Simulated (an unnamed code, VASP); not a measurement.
**FeSb: VASP beside the unnamed code**

One calculation is typed for both programs; each brings its own data sets and cutoff. How far apart do they land? The cell is taken from a series of VASP runs on this material, whose earlier steps may have relaxed, scaled or displaced it; both programs get it as it stands.

Calculated with the unnamed code; plane waves, with VASP 6.6.1 beside it; relaxation of cell and atoms at PBEsol and relaxation of cell and atoms at PBE.

## Step 1: Set-up

Symmetry: P6_3/mmc, No. 194, hexagonal system. Conventional cell: a = 3.912 Å, b = 3.912 Å, c = 4.961 Å, α = 90.00°, β = 90.00°, γ = 120.00°. Nearest to Sb lie 6 Fe at 2.58 Å. Nearest to Fe lie 2 Fe at 2.48 Å and 6 Sb at 2.58 Å. Farther neighbours are not listed.

Coordinates:

```cif
data_structure
_symmetry_space_group_name_H-M 'P 1'
_symmetry_Int_Tables_number 1
_cell_length_a 3.9119
_cell_length_b 3.9119
_cell_length_c 4.9607
_cell_angle_alpha 90.000
_cell_angle_beta 90.000
_cell_angle_gamma 120.000
_cell_volume 65.74
loop_
_atom_site_label
_atom_site_type_symbol
_atom_site_fract_x
_atom_site_fract_y
_atom_site_fract_z
_atom_site_occupancy
Sb1 Sb 0.66667 0.33333 0.75000 1
Sb2 Sb 0.33333 0.66667 0.25000 1
Fe3 Fe 0.00000 0.00000 0.50000 1
Fe4 Fe 0.00000 0.00000 0.00000 1
```

## Step 2: VASP: relaxation of cell and atoms, PBEsol

The relaxed volume is the usual yardstick between codes: its relative difference is about their pressure difference at one cell divided by the bulk modulus.

Lines of VASP's logs that name or quote its potential files are left out.

INCAR reads:

```
SYSTEM = FeSb
PREC = Accurate
ENCUT = 450
EDIFF = 1E-06
NELM = 100
ISMEAR = 1
SIGMA = 0.15
LREAL = .FALSE.
ALGO = Normal
GGA = PS
NBANDS = 21
ISPIN = 2
MAGMOM = 0 0 3 -3
LMAXMIX = 4
LORBIT = 11
LWAVE = .FALSE.
LCHARG = .FALSE.
KPAR = 4
IBRION = 2
NSW = 50
ISIF = 3
EDIFFG = -0.004
```

POSCAR reads:

```
FeSb
1.0
    3.9119004285      0.0000000000      0.0000000000
   -1.9559502142      3.3878051482      0.0000000000
    0.0000000000      0.0000000000      4.9606621398
Sb Fe
2 2
Direct
    0.6666666667      0.3333333333      0.7500000000
    0.3333333333      0.6666666667      0.2500000000
    0.0000000000      0.0000000000      0.5000000000
    0.0000000000      0.0000000000      0.0000000000
```

KPOINTS reads:

```
Automatic mesh
0
Gamma
10 10 8
0 0 0
```

Potentials, in the order of the species: Sb and Fe (PBE family, release 64).

Launch:

```bash
$ mpirun -np 4 vasp_std
```

Numbers of over 12 decimals in the logs are rounded to 6 here.

The log of the run:

```text
[banner, memory and clock lines left out]
running    4 mpi-ranks, on    1 nodes
 distrk:  each k-point on    1 cores,    4 groups
 distr:  one band on    1 cores,    1 groups

 POSCAR found type information on POSCAR SbFe
 POSCAR found :  2 types and       4 ions
|                                                                             |
|               ----> ADVICE to this user running VASP <----                  |
|                                                                             |
|     You enforced a specific xc type in the INCAR file but a different       |
|     [... a line on the potential file left out ...]
|     I HOPE YOU KNOW WHAT YOU ARE DOING!                                     |
|                                                                             |

 LDA part: xc-table for (Slater+PW92), standard interpolation
 POSCAR, INCAR and KPOINTS ok, starting setup
 FFT: planning ... GRIDC
 FFT: planning ... GRID_SOFT
 FFT: planning ... GRID
 WAVECAR not read
 entering main loop
       N       E                     dE             d eps       ncg     rms          rms(c)
DAV:   1     0.152368160197E+03    0.15237E+03   -0.96359E+03  5896   0.109E+03
DAV:   2    -0.201388910935E+02   -0.17251E+03   -0.16522E+03  5890   0.264E+02
DAV:   3    -0.282568576214E+02   -0.81180E+01   -0.78215E+01  7227   0.703E+01
DAV:   4    -0.284746166593E+02   -0.21776E+00   -0.21714E+00  6945   0.114E+01
DAV:   5    -0.284817504618E+02   -0.71338E-02   -0.71325E-02  7458   0.223E+00    0.176E+01
DAV:   6    -0.317110866507E+02   -0.32293E+01   -0.37641E+01  6940   0.928E+01    0.218E+01
DAV:   7    -0.268712232710E+02    0.48399E+01   -0.29443E+01  6889   0.735E+01    0.599E+00
DAV:   8    -0.269179350283E+02   -0.46712E-01   -0.15222E+00  8070   0.904E+00    0.266E+00
DAV:   9    -0.269146354933E+02    0.32995E-02   -0.35732E-01  8655   0.633E+00    0.114E+00
DAV:  10    -0.269204884123E+02   -0.58529E-02   -0.35566E-02  8798   0.166E+00    0.979E-01
DAV:  11    -0.269292197546E+02   -0.87313E-02   -0.10073E-01  9194   0.310E+00    0.393E-01
DAV:  12    -0.269323113992E+02   -0.30916E-02   -0.23927E-02  9353   0.144E+00    0.304E-01
DAV:  13    -0.269334854968E+02   -0.11741E-02   -0.69202E-03  9536   0.811E-01    0.202E-01
DAV:  14    -0.269346418634E+02   -0.11564E-02   -0.29760E-02  9166   0.174E+00    0.801E-02
DAV:  15    -0.269348317633E+02   -0.18990E-03   -0.20688E-03  9208   0.360E-01    0.440E-02
DAV:  16    -0.269348729549E+02   -0.41192E-04   -0.62047E-04  9699   0.246E-01    0.241E-02
DAV:  17    -0.269348797615E+02   -0.68066E-05   -0.20562E-04  9214   0.134E-01    0.117E-02
DAV:  18    -0.269348802710E+02   -0.50960E-06   -0.10595E-05  5949   0.315E-02    0.317E-03
DAV:  19    -0.269348805285E+02   -0.25749E-06   -0.25068E-06  3448   0.205E-02
   1 F= -.26934881E+02 E0= -.26932935E+02  d E =-.269349E+02  mag=    -0.0000
 curvature:   0.00 expect dE= 0.000E+00 dE for cont linesearch  0.000E+00
 trial: gam= 0.00000 g(F)=  0.392E-48 g(S)=  0.271E-04 ort = 0.000E+00 (trialstep = 0.100E+01)
 search vector abs. value=  0.271E-04
 bond charge predicted
       N       E                     dE             d eps       ncg     rms          rms(c)
DAV:   1    -0.269351244673E+02   -0.24420E-03   -0.35502E-03  6535   0.867E-01    0.149E-01
DAV:   2    -0.269356308346E+02   -0.50637E-03   -0.48450E-03  6792   0.109E+00    0.226E-01
DAV:   3    -0.269348835414E+02    0.74729E-03   -0.21769E-03  6762   0.754E-01    0.251E-02
DAV:   4    -0.269348800810E+02    0.34604E-05   -0.74577E-05  6140   0.523E-02    0.984E-03
DAV:   5    -0.269348786954E+02    0.13855E-05   -0.33540E-06  6014   0.268E-02    0.302E-03
DAV:   6    -0.269348786115E+02    0.83970E-07   -0.52636E-07  3310   0.640E-03
   2 F= -.26934879E+02 E0= -.26932938E+02  d E =0.191708E-05  mag=    -0.0000
 trial-energy change:    0.000002  1 .order   -0.000001   -0.000027    0.000026
 step:   0.5114(harm=  0.5114)  dis= 0.00000  next Energy=   -26.934887 (dE=-0.692E-05)
 bond charge predicted
       N       E                     dE             d eps       ncg     rms          rms(c)
DAV:   1    -0.269349485879E+02   -0.69892E-04   -0.86105E-04  6485   0.428E-01    0.730E-02
DAV:   2    -0.269350683439E+02   -0.11976E-03   -0.11725E-03  6751   0.536E-01    0.111E-01
DAV:   3    -0.269348895030E+02    0.17884E-03   -0.52419E-04  6731   0.369E-01    0.120E-02
DAV:   4    -0.269348875768E+02    0.19262E-05   -0.17593E-05  6085   0.252E-02    0.494E-03
DAV:   5    -0.269348872303E+02    0.34648E-06   -0.75132E-07  3325   0.136E-02
   3 F= -.26934887E+02 E0= -.26932944E+02  d E =-.670174E-05  mag=     0.0000
 curvature:  -0.26 expect dE=-0.628E-06 dE for cont linesearch -0.548E-06
 trial: gam= 0.00000 g(F)=  0.937E-48 g(S)=  0.245E-05 ort =-0.762E-05 (trialstep = 0.902E+00)
 search vector abs. value=  0.245E-05
 reached required accuracy - stopping structural energy minimisation
```

From OUTCAR (step 2):

```text
ion  position               nearest neighbor table
   1  0.667  0.333  0.750-   3 2.58   4 2.58   3 2.58   4 2.58   3 2.58   4 2.58   2 3.35   2 3.35
                             2 3.35   2 3.35   2 3.35   2 3.35
   2  0.333  0.667  0.250-   3 2.58   4 2.58   3 2.58   4 2.58   3 2.58   4 2.58   1 3.35   1 3.35
                             1 3.35   1 3.35   1 3.35   1 3.35
   3  0.000  0.000  0.500-   4 2.48   4 2.48   1 2.58   2 2.58   1 2.58   2 2.58   1 2.58   2 2.58

  LATTYP: Found a hexagonal cell.
 ALAT       =     3.9119004285
 C/A-ratio  =     1.2680951958

 Subroutine GETGRP returns: Found 24 space group operations
 (whereof 12 operations were pure point group operations)

The static configuration has the point symmetry D_3d.
 The point group associated with its full space group is D_6h.

 Found     70 irreducible k-points:

   k-points           NKPTS =     70   k-points in BZ     NKDIM =     70   number of bands    NBANDS=     21

   dimension x,y,z NGX =    28 NGY =   28 NGZ =   36
   dimension x,y,z NGXF=    56 NGYF=   56 NGZF=   72

   ENCUT  =  450.0 eV  33.07 Ry    5.75 a.u.   6.77  6.77  8.58*2*pi/ulx,y,z

   NELECT =      26.0000    total number of electrons

 k-points in reciprocal lattice and weights: Automatic mesh
   0.00000000  0.00000000  0.00000000       0.001
   0.10000000  0.00000000  0.00000000       0.007
   0.20000000  0.00000000  0.00000000       0.007
   0.30000000  0.00000000  0.00000000       0.007
   0.40000000  0.00000000  0.00000000       0.007
   0.50000000  0.00000000  0.00000000       0.004
   0.10000000  0.10000000  0.00000000       0.007
   0.20000000  0.10000000  0.00000000       0.015
   0.30000000  0.10000000  0.00000000       0.015
[...]
0.40000000  0.20000000  0.50000000       0.007
   0.30000000  0.30000000  0.50000000       0.007

 average (electrostatic) potential at core
       1 -83.2476       2 -83.2476       3 -39.5731       4 -39.5731

 E-fermi :   9.1032

 spin component 1
 k-point     1 :       0.0000    0.0000    0.0000
  band No.  band energies     occupation
    ...
      6       6.4282      1.00000
      7       7.2113      1.00000
      8       7.2113      1.00000
      9       8.1363      1.00000
     10       8.1363      1.00000
     11       9.1778      0.13152
     12       9.1778      0.13151
     13      10.1109     -0.00000
     14      10.1109     -0.00000
     15      10.8853     -0.00000
    ...

 k-point     2 :       0.1000    0.0000    0.0000
  band No.  band energies     occupation
    ...
      6       6.3718      1.00000
      7       7.0478      1.00000
      8       7.1187      1.00000
      9       8.0046      1.00000
     10       8.1707      1.00000
     11       9.1682      0.16871
     12       9.1791      0.12657
     13       9.4650     -0.00170
     14       9.8417     -0.00000
     15      10.8096     -0.00000
    ...

 k-point     3 :       0.2000    0.0000    0.0000
  band No.  band energies     occupation
    ...
      7       6.7611      1.00000
      8       6.8911      1.00000
      9       7.6740      1.00000
     10       8.2634      1.00000
     11       8.5971      1.00001
     12       9.1454      0.27215
     13       9.1833      0.11165
     14       9.2690     -0.03290
     15      10.5410     -0.00000
     16      11.4817     -0.00000
    ...

 k-point     4 :       0.3000    0.0000    0.0000
  band No.  band energies     occupation
    ...
      8       6.6477      1.00000
      9       7.2620      1.00000
     10       8.1407      1.00000
     11       8.3838      1.00000
     12       8.6828      1.00027
     13       9.1193      0.40967
     14       9.1905      0.08832
     15       9.9487     -0.00000
     16      10.9170     -0.00000
     17      12.3965      0.00000
    ...

 k-point     5 :       0.4000    0.0000    0.0000
  band No.  band energies     occupation
    ...
      9       6.7979      1.00000
     10       7.9155      1.00000
     11       8.2458      1.00000
     12       8.4859      1.00000
     13       9.0778      0.64093
     14       9.1631      0.19029
     15       9.1987      0.06423
     16      10.4139     -0.00000
     17      12.0413     -0.00000
     18      13.6664      0.00000
    ...

 k-point     6 :       0.5000    0.0000    0.0000
  band No.  band energies     occupation
    ...
     10       7.8337      1.00000
     11       8.0798      1.00000
     12       8.5260      1.00000
     13       8.7295      1.00120
     14       9.0990      0.52392
     15       9.2027      0.05367
     16      10.2180     -0.00000
     17      11.9459     -0.00000
     18      13.6428      0.00000
     19      14.3698      0.00000
    ...

  Total        0.0063820      0.0063820      0.0110487      0.0000000     -0.0000000      0.0000000
  in kB        0.1556121      0.1556121      0.2693972      0.0000000     -0.0000000      0.0000000
  external PRESSURE =       0.1935404 kB  Pullay stress =       0.0000000 kB

  energy-cutoff  :      450.00
  volume of cell :       65.71
      direct lattice vectors                 reciprocal lattice vectors
     3.911199469 -0.000000000  0.000000000     0.255676042  0.147614632 -0.000000000
    -1.955599735  3.387198100  0.000000000     0.000000000  0.295229263  0.000000000
     0.000000000 -0.000000000  4.959940520    -0.000000000 -0.000000000  0.201615321

 POSITION                                       TOTAL-FORCE (eV/Angst)
 -----------------------------------------------------------------------------------
      1.95560      1.12907      3.71996        -0.000000     -0.000000      0.000000
     -0.00000      2.25813      1.23999         0.000000     -0.000000      0.000000
      0.00000     -0.00000      2.47997        -0.000000      0.000000      0.000000
      0.00000      0.00000      0.00000         0.000000      0.000000      0.000000
 -----------------------------------------------------------------------------------
    total drift:                               -0.000000      0.000000      0.000000

  FREE ENERGIE OF THE ION-ELECTRON SYSTEM (eV)
  ---------------------------------------------------
  free  energy   TOTEN  =       -26.9348872303 eV

  energy  without entropy=      -26.9290567547  energy(sigma->0) =      -26.93294374

 reached required accuracy - stopping structural energy minimisation

 total charge
# of ion       s       p       d       tot
------------------------------------------
    1        1.109   1.289   0.094   2.492
    2        1.109   1.289   0.094   2.492
    3        0.442   0.507   6.513   7.463
    4        0.442   0.507   6.513   7.463
--------------------------------------------------
tot          3.102   3.593  13.215  19.910

 magnetization (x)
# of ion       s       p       d       tot
------------------------------------------
    1        0.000   0.000   0.000   0.000
    2        0.000   0.000   0.000   0.000
    3        0.000   0.000   0.000   0.000
    4       -0.000  -0.000  -0.000  -0.000
--------------------------------------------------
tot          0.000   0.000   0.000   0.000

[... 1 further part left out ...]
```

(Continued in part 2 of 3.)

[Lines on the potential files, build, host, timing and source positions are cut from VASP's logs without a mark.]

[Logs are printed without paths, hosts, clocks, repeated set-up lines and the standing remarks that a program may print on its own settings, such as how far it seeks lower states.]

[Hosts, paths, dates, database ids (printed as entryN), source tags and the programs' standing remarks are cut or masked in the printed files.]
